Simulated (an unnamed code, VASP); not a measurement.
# KFeSi: VASP beside the unnamed code

One calculation is typed for both programs; each brings its own data sets and cutoff. How far apart do they land? The cell is invented: other elements were put on sites of a known structure type. It may not be a known or stable phase. The cell is taken from a series of VASP runs on this material, whose earlier steps may have relaxed, scaled or displaced it; both programs get it as it stands.

Program: the unnamed code. Level of theory: plane waves, with VASP 6.6.1 beside it; single point at PBE. Results are calculated unless marked as measured.

## (1) Set-up

It takes space group P-6m2 (No. 187, hexagonal). The conventional cell has a = 5.086 Å, b = 5.086 Å, c = 2.757 Å, α = 90.00°, β = 90.00°, γ = 120.00°. Nearest to K lie 2 K at 2.76 Å and 3 Si at 2.94 Å. Fe has 2 Fe at 2.76 Å nearest. Nearest to Si lie 2 Si at 2.76 Å and 3 K at 2.94 Å. Farther neighbours are not listed.

As a file:

```xyz
3
Lattice="5.0861 0.0000 0.0000 -2.5430 4.4047 0.0000 0.0000 0.0000 2.7572" Properties=species:S:1:pos:R:3 pbc="T T T"
K     0.0000    2.9365    1.3786
Fe    2.5430    1.4682    0.0000
Si    0.0000    0.0000    1.3786
```

## (2) VASP: single point, PBE

A single point gives forces, pressure and levels at one fixed geometry, so differences don't come from the geometry; what else differs is listed under the comparison.

Lines of VASP's logs that name or quote its potential files are left out.

The input, INCAR:

```
SYSTEM = KFeSi
PREC = Accurate
ENCUT = 400
EDIFF = 1E-06
NELM = 100
ISMEAR = -1
SIGMA = 0.05
LREAL = .FALSE.
ALGO = Normal
GGA = PE
NBANDS = 18
ISPIN = 2
MAGMOM = 0 3 0
LMAXMIX = 4
LORBIT = 11
LWAVE = .FALSE.
LCHARG = .TRUE.
ISIF = 2
LELF = .TRUE.
LVHAR = .TRUE.
```

The input, POSCAR:

```
KFeSi
1.0
    5.0860889941      0.0000000008      0.0000000000
   -2.5430444904      4.4046822804      0.0000000000
    0.0000000000      0.0000000000      2.7571720800
K Fe Si
1 1 1
Direct
    0.3333333300      0.6666666700      0.5000000000
    0.6666666700      0.3333333300      0.0000000000
    0.0000000000      0.0000000000      0.5000000000
```

The input, KPOINTS:

```
Automatic mesh
0
Gamma
5 5 8
0 0 0
```

PAW data sets: K_sv, Fe and Si (PBE family, release 64).

The run is started by

```bash
$ mpirun -np 1 vasp_std
```

Numbers of over 12 decimals in the logs are rounded to 6 here.

The program printed:

```text
[banner, memory and clock lines left out]
running    1 mpi-ranks, on    1 nodes
 distrk:  each k-point on    1 cores,    1 groups
 distr:  one band on    1 cores,    1 groups

 POSCAR found type information on POSCAR K FeSi
 POSCAR found :  3 types and       3 ions
 LDA part: xc-table for (Slater+PW92), standard interpolation
 POSCAR, INCAR and KPOINTS ok, starting setup
 FFT: planning ... GRIDC
 FFT: planning ... GRID_SOFT
 FFT: planning ... GRID
 WAVECAR not read
 entering main loop
       N       E                     dE             d eps       ncg     rms          rms(c)
DAV:   1     0.106144555579E+03    0.10614E+03   -0.77411E+03  1800   0.897E+02
DAV:   2    -0.571161272063E+01   -0.11186E+03   -0.10662E+03  1812   0.248E+02
DAV:   3    -0.129484284765E+02   -0.72368E+01   -0.71119E+01  3202   0.581E+01
DAV:   4    -0.131194614309E+02   -0.17103E+00   -0.16964E+00  2332   0.699E+00
DAV:   5    -0.131256656680E+02   -0.62042E-02   -0.62013E-02  2750   0.131E+00    0.189E+01
DAV:   6    -0.250182968177E+02   -0.11893E+02   -0.56556E+01  2166   0.854E+01    0.489E+01
DAV:   7    -0.113957319783E+02    0.13623E+02   -0.47395E+01  2064   0.607E+01    0.569E+00
DAV:   8    -0.115121385125E+02   -0.11641E+00   -0.11358E+00  2362   0.634E+00    0.422E+00
DAV:   9    -0.114821487808E+02    0.29990E-01   -0.22856E-01  2552   0.424E+00    0.172E+00
DAV:  10    -0.114788210036E+02    0.33278E-02   -0.29109E-02  2686   0.132E+00    0.636E-01
DAV:  11    -0.114767761606E+02    0.20448E-02   -0.10421E-02  2440   0.831E-01    0.453E-01
DAV:  12    -0.114769378614E+02   -0.16170E-03   -0.40525E-03  2508   0.500E-01    0.203E-01
DAV:  13    -0.114766735514E+02    0.26431E-03   -0.46323E-04  2592   0.177E-01    0.129E-01
DAV:  14    -0.114766340966E+02    0.39455E-04   -0.28416E-04  2520   0.985E-02    0.573E-02
DAV:  15    -0.114766416167E+02   -0.75201E-05   -0.18197E-05  2404   0.331E-02    0.316E-02
DAV:  16    -0.114766445295E+02   -0.29128E-05   -0.24573E-05  2404   0.365E-02    0.653E-03
DAV:  17    -0.114766447205E+02   -0.19101E-06   -0.10841E-06  1440   0.707E-03
   1 F= -.11476645E+02 E0= -.11458636E+02  d E =-.360184E-01  mag=     2.9402
```

OUTCAR, selected parts (step 2):

```text
ion  position               nearest neighbor table
   1  0.333  0.667  0.500-   3 2.94   3 2.94   3 2.94   2 3.24   2 3.24   2 3.24   2 3.24   2 3.24
                             2 3.24
   2  0.667  0.333  0.000-   1 3.24   1 3.24   1 3.24   1 3.24   1 3.24   1 3.24
   3  0.000  0.000  0.500-   1 2.94   1 2.94   1 2.94

  LATTYP: Found a hexagonal cell.
 ALAT       =     5.0860889941
 C/A-ratio  =     0.5421006363

 Subroutine GETGRP returns: Found 12 space group operations
 (whereof 12 operations were pure point group operations)

The static configuration has the point symmetry D_3h.

 Found     25 irreducible k-points:

   k-points           NKPTS =     25   k-points in BZ     NKDIM =     25   number of bands    NBANDS=     18

   dimension x,y,z NGX =    36 NGY =   36 NGZ =   18
   dimension x,y,z NGXF=    72 NGYF=   72 NGZF=   36

   ENCUT  =  400.0 eV  29.40 Ry    5.42 a.u.   8.29  8.29  4.50*2*pi/ulx,y,z

   NELECT =      21.0000    total number of electrons

 k-points in reciprocal lattice and weights: Automatic mesh
   0.00000000  0.00000000  0.00000000       0.005
   0.20000000  0.00000000  0.00000000       0.030
   0.40000000  0.00000000  0.00000000       0.030
   0.20000000  0.20000000  0.00000000       0.030
   0.40000000  0.20000000  0.00000000       0.030
   0.00000000  0.00000000  0.12500000       0.010
   0.20000000  0.00000000  0.12500000       0.060
   0.40000000  0.00000000  0.12500000       0.060
   0.20000000  0.20000000  0.12500000       0.060
[...]
0.20000000  0.20000000  0.50000000       0.030
   0.40000000  0.20000000  0.50000000       0.030

 average (electrostatic) potential at core
       1 -34.1005       2 -45.5229       3 -85.7563

 E-fermi :   4.0558

 spin component 1
 k-point     1 :       0.0000    0.0000    0.0000
  band No.  band energies     occupation
    ...
      9       1.9826      1.00000
     10       1.9826      1.00000
     11       2.5773      1.00000
     12       2.5773      1.00000
     13       2.9320      1.00000
     14       7.1999      0.00000
     15       7.1999      0.00000
     16       8.0391      0.00000
     17      11.7332      0.00000
     18      12.6855      0.00000

 k-point     2 :       0.2000    0.0000    0.0000
  band No.  band energies     occupation
    ...
      8       0.9872      1.00000
      9       1.8387      1.00000
     10       1.9817      1.00000
     11       1.9821      1.00000
     12       2.5675      1.00000
     13       4.4528      0.00036
     14       6.5103      0.00000
     15       7.2468      0.00000
     16       8.2211      0.00000
     17      11.6444      0.00000
    ...

 k-point     3 :       0.4000    0.0000    0.0000
  band No.  band energies     occupation
    ...
      8       1.0524      1.00000
      9       1.4247      1.00000
     10       1.9800      1.00000
     11       1.9806      1.00000
     12       2.5581      1.00000
     13       4.5832      0.00003
     14       7.2999      0.00000
     15       7.5868      0.00000
     16       8.6983      0.00000
     17      11.5463      0.00000
    ...

 k-point     4 :       0.2000    0.2000    0.0000
  band No.  band energies     occupation
    ...
      8       1.0645      1.00000
      9       1.5994      1.00000
     10       1.9777      1.00000
     11       1.9836      1.00000
     12       2.1375      1.00000
     13       5.2689      0.00000
     14       6.3730      0.00000
     15       7.9228      0.00000
     16       8.4793      0.00000
     17      11.5734      0.00000
    ...

 k-point     5 :       0.4000    0.2000    0.0000
  band No.  band energies     occupation
    ...
      8       1.1620      1.00000
      9       1.3277      1.00000
     10       1.7910      1.00000
     11       1.9751      1.00000
     12       1.9847      1.00000
     13       5.1206      0.00000
     14       7.2029      0.00000
     15       7.9983      0.00000
     16      10.0147      0.00000
     17      10.8615      0.00000
    ...

 k-point     6 :       0.0000    0.0000    0.1250
  band No.  band energies     occupation
    ...
      9       1.7207      1.00000
     10       1.7207      1.00000
     11       2.9320      1.00000
     12       2.9320      1.00000
     13       3.1364      1.00000
     14       7.3309      0.00000
     15       7.3309      0.00000
     16       8.2008      0.00000
     17       9.7273      0.00000
     18      12.8694      0.00000

  Total        0.3687638      0.3687638     -1.2594246      0.0000000     -0.0000000      0.0000000
  in kB        9.5652519      9.5652519    -32.6678332      0.0000000     -0.0000000      0.0000000
  external PRESSURE =      -4.5124432 kB  Pullay stress =       0.0000000 kB

  energy-cutoff  :      400.00
  volume of cell :       61.77
      direct lattice vectors                 reciprocal lattice vectors
     5.086088994  0.000000001  0.000000000     0.196614727  0.113515565  0.000000000
    -2.543044490  4.404682280  0.000000000    -0.000000000  0.227031131  0.000000000
     0.000000000  0.000000000  2.757172080     0.000000000  0.000000000  0.362690456

 POSITION                                       TOTAL-FORCE (eV/Angst)
 -----------------------------------------------------------------------------------
     -0.00000      2.93645      1.37859         0.000000     -0.000000      0.000000
      2.54304      1.46823      0.00000        -0.000000      0.000000      0.000000
      0.00000      0.00000      1.37859         0.000000      0.000000      0.000000
 -----------------------------------------------------------------------------------
    total drift:                                0.000015     -0.000009     -0.000000

  FREE ENERGIE OF THE ION-ELECTRON SYSTEM (eV)
  ---------------------------------------------------
  free  energy   TOTEN  =       -11.4766447205 eV

  energy  without entropy=      -11.4406263306  energy(sigma->0) =      -11.45863553

 total charge
# of ion       s       p       d       tot
------------------------------------------
    1        1.987   5.593   0.099   7.678
    2        0.370   0.205   6.117   6.692
    3        0.850   0.691   0.000   1.541
--------------------------------------------------
tot          3.207   6.489   6.216  15.911

 magnetization (x)
# of ion       s       p       d       tot
------------------------------------------
    1       -0.004   0.001  -0.007  -0.010
    2        0.027   0.021   2.903   2.951
    3        0.020  -0.024   0.000  -0.003
--------------------------------------------------
tot          0.043  -0.001   2.896   2.937

[... 6 further parts left out ...]
```

With spin, VASP writes an ELF for each channel.

(Part 1 of 2 ends here.)

[Lines on the potential files, build, host, timing and source positions are cut from VASP's logs without a mark.]

[Logs are printed without paths, hosts, clocks, repeated set-up lines and the standing remarks that a program may print on its own settings, such as how far it seeks lower states.]

[Hosts, paths, dates, database ids (printed as entryN), source tags and the programs' standing remarks are cut or masked in the printed files.]
